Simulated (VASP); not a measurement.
# InP (P1) in VASP: further runs

Runs on InP. Level: PBEsol. Tasks: single point.

Everything below comes from runs of VASP 6.6.1. Logs are shortened: lines on timing, memory, paths and dates and some standing lists are left out, and cuts for length are marked.

## Step 1: The cell of the first run

The typed cell holds 16 atoms: a = 8.075 Å, b = 8.075 Å, c = 8.075 Å, α = 60.00°, β = 60.00°, γ = 60.00°.

## Step 2: Single point, PBEsol

INCAR

```
PREC = Accurate
ENCUT = 400
EDIFF = 1E-6
ISMEAR = -1
SIGMA = 0.05
LREAL = Auto
LASPH = T
NELM = 120
ALGO = Normal
ISIF = 2
LWAVE = F
LCHARG = F
GGA = PS
NBANDS = 86
GGA_COMPAT = F
ISYM = -1
```

KPOINTS

```
explicit points
4
Reciprocal
  0.25000000   0.25000000   0.25000000 2
  0.25000000   0.25000000   0.75000000 2
  0.25000000   0.75000000   0.25000000 2
  0.25000000   0.75000000   0.75000000 2
```

POSCAR

```
InP
1.0
    0.0000000000      5.7100000000     -5.7100000000
   -5.7100000000      0.0000000000     -5.7100000000
   -5.7100000000      5.7100000000      0.0000000000
In P
8 8
Direct
    0.4895167250      0.5024487741     -0.0085528021
    0.0016160245      0.5065718914     -0.0241216287
    0.4968521016      0.0079999124      0.0126389667
    0.0091305604      0.0035699650     -0.0046475482
    0.4917383538      0.5023672504      0.5014679510
   -0.0016893170      0.5001767075      0.5019894921
    0.5069705779      0.0113676007      0.4981374781
   -0.0024229422      0.0068352014      0.4983267951
    0.7491015762      0.6991775832      0.2554852890
    0.2408915937      0.7478283713      0.2568943958
    0.7695091944      0.2567352890      0.2043521016
    0.2583950963      0.2289807356      0.2669556918
    0.7369844133      0.7819362522      0.7131782837
    0.2101131349      0.7511591944      0.7840513135
    0.7534427320      0.2616686515      0.7363873905
    0.2453443958      0.2745902802      0.7223573555
```

Potentials or basis: VASP PAW PBE potentials, release 64 (In_d, P).

On the command line:

```
> cat potpaw_PBE.64/In_d/POTCAR potpaw_PBE.64/P/POTCAR > POTCAR
> mpirun -np 1 vasp_std > vasp.out
```

OUTCAR:

```text
PREC = Accurate
   ENCUT = 400
   EDIFF = 1E-6
   ISMEAR = -1
   LREAL = Auto
   LASPH = T
   NELM = 120
   ISIF = 2
   GGA = PS
   ISYM = -1

 ion  position               nearest neighbor table
   1  0.490  0.502  0.991-  14 2.80  11 2.83  15 2.83  12 2.89  10 2.92  13 3.01   3 3.88   5 3.95
                             4 3.97   2 3.99
   2  0.002  0.507  0.976-  14 2.61   9 2.72  11 2.75  16 2.77  13 3.01  12 3.13   6 3.87   5 3.90
                             8 3.95   4 3.96   1 3.99   3 4.02
   3  0.497  0.008  0.013-  12 2.72   9 2.87  15 2.92  10 2.95  13 3.02  16 3.10   1 3.88   7 3.98
                             8 3.98   5 4.02   2 4.02
   4  0.009  0.004  0.995-  11 2.65  14 2.66  10 2.82  16 2.90  15 2.94   9 3.23   2 3.96   1 3.97
                             6 4.00   7 4.02
   5  0.492  0.502  0.501-   9 2.61  16 2.71  10 2.83  15 2.84  14 3.04  11 3.11   2 3.90   7 3.92
                             1 3.95   6 3.99   3 4.02
   6  0.998  0.500  0.502-  16 2.67  15 2.76  10 2.80  13 2.83   9 2.86  12 2.89   2 3.87   5 3.99
                             4 4.00   8 4.00
   7  0.507  0.011  0.498-  13 2.54  12 2.75  16 2.79  11 2.92  14 3.18   9 3.19   5 3.92   8 3.94
                             3 3.98   4 4.02
   8  0.998  0.007  0.498-  12 2.76  13 2.79  15 2.82  10 2.86  14 2.86  11 2.99   7 3.94   2 3.95
                             3 3.98   6 4.00
   9  0.749  0.699  0.255-   5 2.61   2 2.72   6 2.86   3 2.87   7 3.19   4 3.23
  10  0.241  0.748  0.257-   6 2.80   4 2.82   5 2.83   8 2.86   1 2.92   3 2.95
  11  0.770  0.257  0.204-   4 2.65   2 2.75   1 2.83   7 2.92   8 2.99   5 3.11
  12  0.258  0.229  0.267-   3 2.72   7 2.75   8 2.76   1 2.89   6 2.89   2 3.13
  13  0.737  0.782  0.713-   7 2.54   8 2.79   6 2.83   2 3.01   1 3.01   3 3.02
  14  0.210  0.751  0.784-   2 2.61   4 2.66   1 2.80   8 2.86   5 3.04   7 3.18
  15  0.753  0.262  0.736-   6 2.76   8 2.82   1 2.83   5 2.84   3 2.92   4 2.94
  16  0.245  0.275  0.722-   6 2.67   5 2.71   2 2.77   7 2.79   4 2.90   3 3.10

IMPORTANT INFORMATION: All symmetrisations will be switched off!
NOSYMM: (Re-)initialisation of all symmetry stuff for point group C_1.

----------------------------------------------------------------------------------------

                                     Primitive cell

  volume of cell :     372.3388

  direct lattice vectors                    reciprocal lattice vectors
     0.000000000  5.710000000 -5.710000000     0.087565674  0.087565674 -0.087565674
    -5.710000000  0.000000000 -5.710000000    -0.087565674 -0.087565674 -0.087565674
    -5.710000000  5.710000000  0.000000000    -0.087565674  0.087565674  0.087565674

  length of vectors
     8.075159441  8.075159441  8.075159441     0.151668197  0.151668197  0.151668197

  position of ions in fractional coordinates (direct lattice)
     0.489516725  0.502448774  0.991447198
     0.001616025  0.506571891  0.975878371
     0.496852102  0.007999912  0.012638967
     0.009130560  0.003569965  0.995352452
[... 78 lines left out ...]
   EFERMI =   0.00;   METHOD = LEGACY
   ISMEAR =    -1;   SIGMA  =   0.05  broadening in eV -4-tet -1-fermi 0-gaus
   EFERMI_NEDOS =   21; number of points for ismear=-14 and -15
   IALGO  =     38    algorithm
   IMIX   =      4    mixing-type and parameters
     AMIX     =   0.40;   BMIX     =  1.00
     AMIX_MAG =   1.60;   BMIX_MAG =  1.00
  volume/ion in A,a.u.               =      23.27       157.04
  Fermi-wavevector in a.u.,A,eV,Ry     =   1.192750  2.253971 19.356375  1.422653
  Thomas-Fermi vector in A             =   2.328781
   LORBIT       =      0    0 simple, 1 ext, 2 COOP (PROOUT), +10 PAW based schemes
   GGA     = PS    functional components
   LHFCALC =     F    Hartree Fock is set to
   AEXX    =    0.0000 exact exchange contribution
   IVDW    =     0    specifies the selected vdW correction
   LEPSILON=     F    determine dielectric tensor
   LRPA    =     F    only Hartree local field effects (RPA)
 non-spin polarized calculation
  energy-cutoff  :      400.00
  volume of cell :      372.34
 maximum number of plane-waves:      6768
 NGX is ok and might be reduce to    54
   NGX = 27   NGY = 27   NGZ = 27

 number of electron     143.9999989 magnetization

 Free energy of the ion-electron system (eV)
  ---------------------------------------------------
  ext. energy  EPLUGINS =         0.00000000
  ---------------------------------------------------
  free energy    TOTEN  =       -69.04237466 eV

  energy without entropy =      -68.99632209  energy(sigma->0) =      -69.01934837

 E-fermi :   5.9669     XC(G=0): -10.1209

 val. band max:        5.9308067302   @ k =   0.2500   0.7500   0.2500
 cond. band min:       6.0345127873   @ k =   0.2500   0.2500   0.7500
 fundamental gap:      0.1037060571
 Fermi energy:         5.9668696400

 k-point     1 :       0.2500    0.2500    0.2500
  band No.  band energies     occupation
      1      -8.4682      2.00000
      2      -8.4526      2.00000
      3      -8.3915      2.00000
      4      -8.3371      2.00000
      5      -8.3291      2.00000
      6      -8.2978      2.00000
[... 337 lines left out ...]
     83       9.7034      0.00000
     84       9.8343      0.00000
 [bands above 84 left out]

------------------------ aborting loop because EDIFF is reached ----------------------------------------

  FORCE on cell =-STRESS in cart. coord.  units (eV):
  Direction    XX          YY          ZZ          XY          YZ          ZX
  --------------------------------------------------------------------------------------
  -------------------------------------------------------------------------------------
  Total      -16.2901721    -16.5303442    -15.5792265     -0.1869754      0.7628114     -0.2098027
  in kB      -70.0967584    -71.1302213    -67.0375532     -0.8045567      3.2823846     -0.9027831
  external PRESSURE =     -69.4215110 kB  Pullay stress =       0.0000000 kB

 VOLUME and BASIS-vectors are now :
 -----------------------------------------------------------------------------
  energy-cutoff  :      400.00
  volume of cell :      372.34
      direct lattice vectors                 reciprocal lattice vectors
     0.000000000  5.710000000 -5.710000000     0.087565674  0.087565674 -0.087565674
    -5.710000000  0.000000000 -5.710000000    -0.087565674 -0.087565674 -0.087565674
    -5.710000000  5.710000000  0.000000000    -0.087565674  0.087565674  0.087565674

 POSITION                                       TOTAL-FORCE (eV/Angst)
 -----------------------------------------------------------------------------------
     -8.53015      8.45630     -5.66412        -0.141515      0.165177     -0.134220
     -8.46479      5.58149     -2.90175        -0.183979      0.071415      0.486571
     -0.11785      2.90919     -2.88270         0.396927      0.067489      0.090764
     -5.70385      5.73560     -0.07252        -0.027768     -0.033777      0.152983
     -5.73190      5.67121     -5.67634         0.098603      0.039494      0.051520
     -5.72237      8.56671     -8.55636        -0.072923     -0.402930     -0.125466
[... 8 lines left out ...]
     -5.69890      8.50693     -5.79629        -0.018441     -0.001960      0.425177
     -5.69257      5.52558     -2.96883        -0.203658      0.352120     -0.182888
 -----------------------------------------------------------------------------------
    total drift:                                0.000590      0.003870      0.006618

  FREE ENERGIE OF THE ION-ELECTRON SYSTEM (eV)
  ---------------------------------------------------
  free  energy   TOTEN  =       -69.0423746614 eV

  energy  without entropy=      -68.9963220862  energy(sigma->0) =      -69.01934837
```

OSZICAR:

```text
N       E                     dE             d eps       ncg     rms          rms(c)
DAV:   1     0.143282940314E+04    0.14328E+04   -0.53482E+04   688   0.166E+03
DAV:   2     0.167136095455E+03   -0.12657E+04   -0.12359E+04   688   0.479E+02
DAV:   3    -0.525083077185E+02   -0.21964E+03   -0.20845E+03   778   0.211E+02
DAV:   4    -0.705003136192E+02   -0.17992E+02   -0.17439E+02   848   0.571E+01
DAV:   5    -0.712626606437E+02   -0.76235E+00   -0.75724E+00   984   0.106E+01    0.134E+01
DAV:   6    -0.691159886701E+02    0.21467E+01   -0.53444E+00   896   0.174E+01    0.637E+00
DAV:   7    -0.690641235158E+02    0.51865E-01   -0.14051E+00   984   0.543E+00    0.251E+00
DAV:   8    -0.690447077327E+02    0.19416E-01   -0.16067E-01   904   0.326E+00    0.131E+00
DAV:   9    -0.690424203467E+02    0.22874E-02   -0.16883E-02   952   0.102E+00    0.505E-01
DAV:  10    -0.690423337861E+02    0.86561E-04   -0.34366E-03   992   0.384E-01    0.275E-01
DAV:  11    -0.690423832133E+02   -0.49427E-04   -0.60099E-04   912   0.148E-01    0.938E-02
DAV:  12    -0.690423735919E+02    0.96214E-05   -0.15636E-04   920   0.861E-02    0.248E-02
DAV:  13    -0.690423750366E+02   -0.14447E-05   -0.23746E-05   832   0.236E-02    0.159E-02
DAV:  14    -0.690423746614E+02    0.37522E-06   -0.36512E-06   568   0.111E-02
   1 F= -.69042375E+02 E0= -.69019348E+02  d E =-.460526E-01
```

stdout:

```text
POSCAR found type information on POSCAR InP
 POSCAR found :  2 types and      16 ions
 scaLAPACK will be used
 -----------------------------------------------------------------------------
|                                                                             |
|                                                                             |
|     You enforced a specific xc type in the INCAR file but a different       |
|     I HOPE YOU KNOW WHAT YOU ARE DOING!                                     |
|                                                                             |
 -----------------------------------------------------------------------------

 LDA part: xc-table for (Slater+PW92), standard interpolation
 POSCAR, INCAR and KPOINTS ok, starting setup
 FFT: planning ... GRIDC
 FFT: planning ... GRID_SOFT
 FFT: planning ... GRID
 WAVECAR not read
 entering main loop
```

It took 87 s on 1 thread of AMD EPYC 9R45 (Zen 5), shared host; peak memory 0.36 GiB.

What came out:

```yaml
Free_energy: -69.0424 eV
Pressure: -6.9 GPa
Largest_force: 0.730 eV/Å
Band_gap_on_the_k_mesh: zero (bands 72 and 73 overlap by 0.26 eV)
```

Forces on the atoms (eV/Å):
```
In  -0.142  0.165 -0.134
In  -0.184  0.071  0.487
In   0.397  0.067  0.091
In  -0.028 -0.034  0.153
In   0.099  0.039  0.052
In  -0.073 -0.403 -0.125
In   0.221 -0.695 -0.025
In   0.088 -0.176  0.051
P   -0.279 -0.116 -0.270
P    0.047 -0.123 -0.221
P    0.014  0.106  0.004
P   -0.039  0.146 -0.002
P   -0.055  0.462  0.089
P    0.155  0.138 -0.391
P   -0.018 -0.002  0.425
P   -0.204  0.352 -0.183
```

Levels at points of the mesh, in eV from the Fermi level:
| k point | band 69 | band 70 | band 71 | band 72 | band 73 | band 74 | band 75 | band 76 |
| --- | --- | --- | --- | --- | --- | --- | --- | --- |
| (0.25, 0.25, 0.25) | -0.60 | -0.44 | -0.35 | -0.27 | -0.19 | 0.09 | 0.25 | 1.24 |

Caveat: the cell stands under tension; the atoms stand as in a frame of molecular dynamics; semilocal functionals underestimate gaps, and a narrow one can read as zero; the PAW data sets were made with another functional, which shifts forces and pressure a little; spin-orbit coupling is left out, which moves the levels of the heavy elements.

## Step 3: Single point, PBEsol

INCAR

```
SYSTEM = InP
ALGO     = Normal         ! electronic algorithm
EDIFF    = 1E-6           ! SCF threshold, eV
ENCUT    = 400            ! plane-wave cutoff, eV
GGA      = PS             ! functional
GGA_COMPAT= .False.      
ISIF     = 2              ! what is computed and relaxed
ISMEAR   = -1             ! smearing method
ISYM     = -1           
LASPH    = .True.         ! aspherical terms in the spheres
LCHARG   = .True.         ! write CHGCAR
LELF     = .True.         ! ELF
LREAL    = Auto         
LVHAR    = .True.       
LWAVE    = .False.        ! write WAVECAR
NBANDS   = 86             ! bands
NELM     = 120            ! most SCF steps
PREC     = Accurate       ! precision mode
SIGMA    = 0.05           ! smearing width, eV
```

KPOINTS is that of step 2.

POSCAR

```
InP
1.0
    0.0000000000      5.7100000000     -5.7100000000
   -5.7100000000      0.0000000000     -5.7100000000
   -5.7100000000      5.7100000000      0.0000000000
In P
8 8
Direct
    0.4997847636      0.4886954466     -0.0075493870
   -0.0141783713      0.5022000876     -0.0082535026
    0.4934725044      0.0065940455      0.0200143608
    0.0002529772     -0.0144310858      0.0154174256
    0.4980413310      0.4818625219      0.5110994746
   -0.0274648862      0.5168223292      0.4921680385
    0.4946672504      0.0339117338      0.4893196147
    0.0078238179     -0.0050211909      0.5004299475
    0.7475239054      0.7134200525      0.2577324869
    0.2778020140      0.7391226795      0.2495450963
    0.7587724168      0.2294463222      0.2317475482
    0.2545012259      0.2243625219      0.2821809107
    0.7563253940      0.7637507881      0.7138336252
    0.2351568301      0.7251405429      0.7963757443
    0.7357451839      0.2293353765      0.7658439580
    0.2476799475      0.2623002627      0.7386407180
```

Potentials or basis: VASP PAW PBE potentials, release 64 (In_d, P).

On the command line:

```
> cat potpaw_PBE.64/In_d/POTCAR potpaw_PBE.64/P/POTCAR > POTCAR
> mpirun -np 1 vasp_std > vasp.out
```

Run time: 87 s. Hardware: 1 thread of AMD EPYC 9R45 (Zen 5), shared host; peak memory 0.36 GiB.

Results (log left out):

- Free energy: -69.0343 eV
- Pressure: -6.9 GPa
- Largest force: 0.786 eV/Å
- Band gap on the k mesh: zero (bands 72 and 73 overlap by 0.26 eV)

Forces on the atoms (eV/Å):
```
In  -0.241  0.254 -0.151
In  -0.092 -0.054 -0.067
In   0.225 -0.266  0.313
In   0.423 -0.032 -0.006
In  -0.157  0.011 -0.175
In   0.140  0.599 -0.190
In   0.111  0.611  0.483
In   0.100  0.004  0.150
P    0.043 -0.092  0.106
P    0.002 -0.263 -0.075
P   -0.083  0.032 -0.668
P   -0.174 -0.473  0.221
P   -0.005 -0.012  0.059
P   -0.120 -0.305 -0.033
P    0.086  0.028 -0.111
P   -0.260 -0.041  0.146
```

Stress tensor (GPa, compression positive):
```
-6.96 -0.39 -0.25
-0.39 -7.00  0.18
-0.25  0.18 -6.60
```

Levels at points of the mesh, in eV from the Fermi level:
```csv
k point,band 70,band 71,band 72,band 73,band 74,band 75
"(0.25, 0.25, 0.25)",-0.39,-0.34,-0.26,-0.12,0.11,0.18
```

Caveat: the cell stands under tension; the atoms stand as in a frame of molecular dynamics; semilocal functionals underestimate gaps, and a narrow one can read as zero; the PAW data sets were made with another functional, which shifts forces and pressure a little; spin-orbit coupling is left out, which moves the levels of the heavy elements.

The gap in the log of VASP goes by the Fermi energy; the results here count the filled bands.